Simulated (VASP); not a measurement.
# ReOs (P-6m2) in VASP: notebook, part 2 of 2

VASP 6.6.1.

**3. Relaxation of cell and atoms, PBEsol**

This run uses another cell than the first one, of 14.43 Å³/atom.

Contents of INCAR:

```
PREC     = Accurate       # precision mode
ENCUT    = 600            # plane-wave cutoff, eV
EDIFF    = 1E-7           # SCF threshold, eV
ISMEAR   = 0              # smearing method
SIGMA    = 0.1            # smearing width, eV
LREAL    = F              # projectors in reciprocal space
LASPH    = T              # aspherical terms in the spheres
NELM     = 100            # most SCF steps
ALGO     = Normal         # electronic algorithm
ISIF     = 3              # what is computed and relaxed
LWAVE    = F              # write WAVECAR
LCHARG   = F              # write CHGCAR
GGA      = PS             # functional
IBRION   = 2              # ionic algorithm
NSW      = 100            # ionic steps
EDIFFG   = -0.005         # ionic threshold
```

Contents of KPOINTS:

```
Automatic mesh
0
Gamma
  18 18 10
```

Contents of POSCAR:

```
ReOs
1.0
    2.7573303527      0.0000000000      0.0000000000
   -1.3786651764      2.3879181321      0.0000000000
    0.0000000000      0.0000000000      4.3824281800
Re Os
1 1
Direct
    0.6666666700      0.3333333300      0.5000000000
    0.0000000000      0.0000000000      0.0000000000
```

Potentials or basis: VASP PAW PBE potentials, release 64 (Re, Os).

Launch:

```console
$ cat potpaw_PBE.64/Re/POTCAR potpaw_PBE.64/Os/POTCAR > POTCAR
$ mpirun -np 1 vasp_std > vasp.out
```

OUTCAR:

```text
PREC = Accurate
   ENCUT = 600
   EDIFF = 1E-7
   ISMEAR = 0
   LREAL = F
   LASPH = T
   NELM = 100
   ISIF = 3
   GGA = PS
   IBRION = 2
   NSW = 100
   EDIFFG = -0.005

 ion  position               nearest neighbor table
   1  0.667  0.333  0.500-   2 2.71   2 2.71   2 2.71   2 2.71   2 2.71   2 2.71
   2  0.000  0.000  0.000-   1 2.71   1 2.71   1 2.71   1 2.71   1 2.71   1 2.71

  LATTYP: Found a hexagonal cell.
 ALAT       =     2.7573303527
 C/A-ratio  =     1.5893736402

  Lattice vectors:

 A1 = (   2.7573303527,   0.0000000000,   0.0000000000)
 A2 = (  -1.3786651764,   2.3879181321,   0.0000000000)
 A3 = (   0.0000000000,   0.0000000000,   4.3824281800)

Analysis of symmetry for initial positions (statically):
=====================================================================
 Subroutine PRICEL returns:
 Original cell was already a primitive cell.

 Routine SETGRP: Setting up the symmetry group for a
 hexagonal supercell.

 Subroutine GETGRP returns: Found 12 space group operations
 (whereof 12 operations were pure point group operations)
 out of a pool of 24 trial point group operations.

[... 171 lines left out ...]
  -------------------------------------------------------------------------------------
  Total       -1.0720901     -1.0720901     -1.3325042      0.0000000     -0.0000000     -0.0000000
  in kB      -59.5276601    -59.5276601    -73.9871195      0.0000000     -0.0000000     -0.0000000
  external PRESSURE =     -64.3474799 kB  Pullay stress =       0.0000000 kB
[... 275 lines left out ...]
--------------------------------------- Ionic step        9  -------------------------------------------

 number of electron      15.0000000 magnetization

 Free energy of the ion-electron system (eV)
  ---------------------------------------------------
  ext. energy  EPLUGINS =         0.00000000
  ---------------------------------------------------
  free energy    TOTEN  =       -25.78472451 eV

  energy without entropy =      -25.77651603  energy(sigma->0) =      -25.78062027

 E-fermi :   8.5788     XC(G=0): -14.0420

 val. band max:        8.5695966764   @ k =   0.2778   0.0000   0.1000
 cond. band min:       8.5871164452   @ k =   0.2222   0.1111   0.0000
 fundamental gap:      0.0175197689
 Fermi energy:         8.5787815414

 k-point     1 :       0.0000    0.0000    0.0000
  band No.  band energies     occupation
      1      -1.8856      2.00000
      2       1.3221      2.00000
      3       6.0723      2.00000
      4       6.0723      2.00000
      5       6.4844      2.00000
      6       7.3160      2.00000
      7       7.3160      2.00000
      8       7.7672      2.00000
      9       7.7672      2.00000
     10       9.0462      0.00000
     11      11.3047      0.00000
[... 309 lines left out ...]
 k-point    24 :       0.3889    0.1111    0.0000
  band No.  band energies     occupation
      1       2.2505      2.00000
      2       2.5312      2.00000
      3       2.7866      2.00000
      4       5.6454      2.00000
      5       5.6509      2.00000
      6       6.6713      2.00000
      7       7.3727      2.00000
      8      10.8524      0.00000
      9      11.6583      0.00000
     10      12.0805      0.00000
     11      13.5256      0.00000

 [... further k-points ...]
[... 5 lines left out ...]
  --------------------------------------------------------------------------------------
  -------------------------------------------------------------------------------------
  Total        0.0021459      0.0021459      0.0019464     -0.0000000     -0.0000000      0.0000000
  in kB        0.1210315      0.1210315      0.1097785     -0.0000000     -0.0000000      0.0000000
  external PRESSURE =       0.1172805 kB  Pullay stress =       0.0000000 kB
[... 17 lines left out ...]
  FREE ENERGIE OF THE ION-ELECTRON SYSTEM (eV)
  ---------------------------------------------------
  free  energy   TOTEN  =       -25.7847245124 eV

  energy  without entropy=      -25.7765160321  energy(sigma->0) =      -25.78062027

 reached required accuracy - stopping structural energy minimisation
```

OSZICAR:

```text
N       E                     dE             d eps       ncg     rms          rms(c)
DAV:   1     0.658645727388E+02    0.65865E+02   -0.77323E+03  7994   0.165E+03
DAV:   2    -0.217328487252E+02   -0.87597E+02   -0.79085E+02  7553   0.383E+02
DAV:   3    -0.271285205545E+02   -0.53957E+01   -0.49293E+01  8802   0.105E+02
[... 78 lines left out ...]
DAV:   2    -0.257847408351E+02    0.17027E-04   -0.13736E-04  8749   0.192E-01    0.660E-02
DAV:   3    -0.257847377116E+02    0.31235E-05   -0.15354E-04  9383   0.384E-01    0.275E-02
DAV:   4    -0.257847241033E+02    0.13608E-04   -0.41145E-05  8985   0.135E-01    0.426E-03
DAV:   5    -0.257847244431E+02   -0.33980E-06   -0.19195E-06  6757   0.137E-02    0.277E-03
DAV:   6    -0.257847245124E+02   -0.69283E-07   -0.48121E-08  2776   0.573E-03
   9 F= -.25784725E+02 E0= -.25780620E+02  d E =-.226334E-05
```

Run time: 5.6 min. Hardware: 1 thread of AMD EPYC 9R45 (Zen 5), shared host; peak memory 0.23 GiB.

What came out:

| Property | Result |
| --- | --- |
| Free energy | -25.7847 eV |
| Relaxed volume | 14.20 Å³/atom |
| Relaxed cell | a = 2.745 Å, b = 2.745 Å, c = 4.353 Å, α = 90.00°, β = 90.00°, γ = 120.00° |
| Space group after relaxing (to 0.1 Å) | P-6m2 (No. 187) |
| Energy gained by relaxing | 4.7 meV/atom |
| Ionic steps | 9 |
| Pressure after relaxing | 0.0 GPa |
| Band gap on the k mesh | zero (an odd number of electrons rules out a gap without spin polarisation) |

Step by step:
```tsv
step	energy change (eV)	largest force (eV/Å)	pressure (GPa)	volume (Å³)
1	0.0000	0.0000	-6.43	28.86
2	0.1853	0.0000	34.76	26.50
3	-0.0093	0.0000	-0.19	28.42
4	-0.0093	0.0000	0.00	28.41
5	-0.0093	0.0000	0.14	28.40
6	-0.0093	0.0000	0.10	28.40
7	-0.0093	0.0000	0.12	28.40
8	-0.0093	0.0000	-0.37	28.43
9	-0.0094	0.0000	0.01	28.41
```

Final structure:
```cif
data_structure
_symmetry_space_group_name_H-M 'P 1'
_symmetry_Int_Tables_number 1
_cell_length_a 2.7450
_cell_length_b 2.7450
_cell_length_c 4.3533
_cell_angle_alpha 90.000
_cell_angle_beta 90.000
_cell_angle_gamma 120.000
_cell_volume 28.41
loop_
_atom_site_label
_atom_site_type_symbol
_atom_site_fract_x
_atom_site_fract_y
_atom_site_fract_z
_atom_site_occupancy
Re1 Re 0.66667 0.33333 0.50000 1
Os1 Os 0.00000 0.00000 0.00000 1
```

Levels at points of the mesh, in eV from the Fermi level:
```tsv
k point	band 5	band 6	band 7	band 8	band 9	band 10
(0.00, 0.00, 0.00)	-2.09	-1.26	-1.26	-0.81	-0.81	0.47
(0.50, 0.00, 0.00)	-2.33	-1.88	-1.15	2.52	3.76	4.16
(0.00, 0.00, 0.50)	-2.80	-2.66	-2.28	-2.28	1.44	1.44
(0.50, 0.00, 0.50)	-0.87	0.07	0.20	0.69	2.64	3.85
```

Caveat: the PAW data sets were made with another functional, which shifts forces and pressure a little; spin-orbit coupling is left out, which moves the levels of the heavy elements.

**4. Single point, PBEsol**

This run uses another cell than the first one, of 14.30 Å³/atom.

Contents of INCAR:

```
ALGO = Normal ; EDIFF = 1E-7
ENCUT = 520 ; GGA = PS
ISIF = 2 ; ISMEAR = 0
LASPH = T ; LCHARG = T
LELF = T ; LREAL = F
LVHAR = T ; LWAVE = F
NBANDS = 14 ; NELM = 100
PREC = Accurate ; SIGMA = 0.1
```

Contents of KPOINTS:

```
k-points
0
Gamma
  18 18 10
```

Contents of POSCAR:

```
ReOs
1.0
    2.7510266049      0.0000000000      0.0000000000
   -1.3755133024      2.3824589263      0.0000000000
    0.0000000000      0.0000000000      4.3626232101
Re Os
1 1
Direct
    0.6666666667      0.3333333333      0.5000000000
    0.0000000000      0.0000000000      0.0000000000
```

Launch:

```console
$ cat potpaw_PBE.64/Re/POTCAR potpaw_PBE.64/Os/POTCAR > POTCAR
$ mpirun -np 1 vasp_std > vasp.out
```

It took 52 s on 1 thread of AMD EPYC 9R45 (Zen 5), shared host; peak memory 0.19 GiB.

The run converged. Its results:

```
Free energy            : -25.7818 eV
Pressure               : -2.9 GPa
Band gap on the k mesh : zero (an odd number of electrons rules out a gap without spin polarisation)
```

Stress tensor (GPa, compression positive):
```
-2.82  0.00  0.00
 0.00 -2.82  0.00
 0.00  0.00 -2.94
```

Levels at points of the mesh, in eV from the Fermi level:
```
           k point  band 3  band 4  band 5  band 6  band 7  band 8  band 9  band 10  band 11  band 12
(0.00, 0.00, 0.00)   -2.48   -2.48   -2.07   -1.25   -1.25   -0.80   -0.80     0.46     2.70     2.70
(0.50, 0.00, 0.00)   -5.83   -2.81   -2.32   -1.87   -1.14    2.49    3.72     4.12     5.12     6.64
(0.00, 0.00, 0.50)   -3.17   -2.77   -2.77   -2.64   -2.26   -2.26    1.43     1.43     2.24     2.24
(0.50, 0.00, 0.50)   -4.82   -4.51   -0.86    0.07    0.20    0.68    2.61     3.81     4.11     4.40
```

Caveat: the PAW data sets were made with another functional, which shifts forces and pressure a little; spin-orbit coupling is left out, which moves the levels of the heavy elements.

**5. Single point, PBEsol**

This run uses another cell than the first one, of 14.09 Å³/atom.

Contents of INCAR:

```
ALGO = Normal
EDIFF = 1E-6
ENCUT = 520
GGA = PS
ISIF = 2
ISMEAR = 0
LASPH = True
LCHARG = False
LREAL = False
LWAVE = False
NBANDS = 14
NELM = 100
PREC = Accurate
SIGMA = 0.1
```

KPOINTS is that of step 4.

Contents of POSCAR:

```
ReOs
1.0
    2.7373084781      0.0000000000      0.0000000000
   -1.3686542390      2.3705786800      0.0000000000
    0.0000000000      0.0000000000      4.3435082958
Re Os
1 1
Direct
    0.6666666667      0.3333333333      0.5000000000
    0.0000000000      0.0000000000      0.0000000000
```

Launch:

```console
$ cat potpaw_PBE.64/Re/POTCAR potpaw_PBE.64/Os/POTCAR > POTCAR
$ mpirun -np 1 vasp_std > vasp.out
```

It took 47 s on 1 thread of AMD EPYC 9R45 (Zen 5), shared host; peak memory 0.19 GiB.

The run converged. Its results:

| Item | Value |
| --- | --- |
| Free energy | -25.7811 eV |
| Pressure | 3.3 GPa |
| Band gap on the k mesh | zero (an odd number of electrons rules out a gap without spin polarisation) |

Stress tensor (GPa, compression positive):
```
3.30 0.00 0.00
0.00 3.30 0.00
0.00 0.00 3.19
```

Levels at points of the mesh, in eV from the Fermi level:
```tsv
k point	band 5	band 6	band 7	band 8	band 9	band 10
(0.00, 0.00, 0.00)	-2.13	-1.28	-1.28	-0.82	-0.82	0.47
(0.50, 0.00, 0.00)	-2.34	-1.90	-1.17	2.56	3.80	4.22
(0.00, 0.00, 0.50)	-2.83	-2.69	-2.31	-2.31	1.46	1.46
(0.50, 0.00, 0.50)	-0.87	0.07	0.21	0.70	2.68	3.89
```

Caveat: the cell stands under pressure; the PAW data sets were made with another functional, which shifts forces and pressure a little; spin-orbit coupling is left out, which moves the levels of the heavy elements.

**6. The runs side by side**

| task | cell | cutoff (eV) | gap on the mesh (eV) | pressure (GPa) |
| --- | --- | --- | --- | --- |
| single point | a = 2.744, b = 2.744, c = 4.353 Å, angles 90.0, 90.0, 120.0°, 2 atoms | 520 | none | 0.2 |
| relaxation of cell and atoms | relaxed from a = 2.757, b = 2.757, c = 4.382 Å, angles 90.0, 90.0, 120.0°, 2 atoms | 600 | none | 0.0 |
| single point | a = 2.751, b = 2.751, c = 4.363 Å, angles 90.0, 90.0, 120.0°, 2 atoms | 520 | none | -2.9 |
| single point | a = 2.737, b = 2.737, c = 4.344 Å, angles 90.0, 90.0, 120.0°, 2 atoms | 520 | none | 3.3 |

Alike in all rows: level PBEsol; potentials or basis VASP PAW PBE potentials, release 64 (Re, Os); no spin polarisation; k mesh 18 × 18 × 10; smearing gaussian 0.1 eV.

Caveats: the PAW data sets were made with another functional, which shifts forces and pressure a little; spin-orbit coupling is left out, which moves the levels of the heavy elements; the cell stands under pressure (at least some runs).

Absolute energies hang on the potentials; compare differences alone.
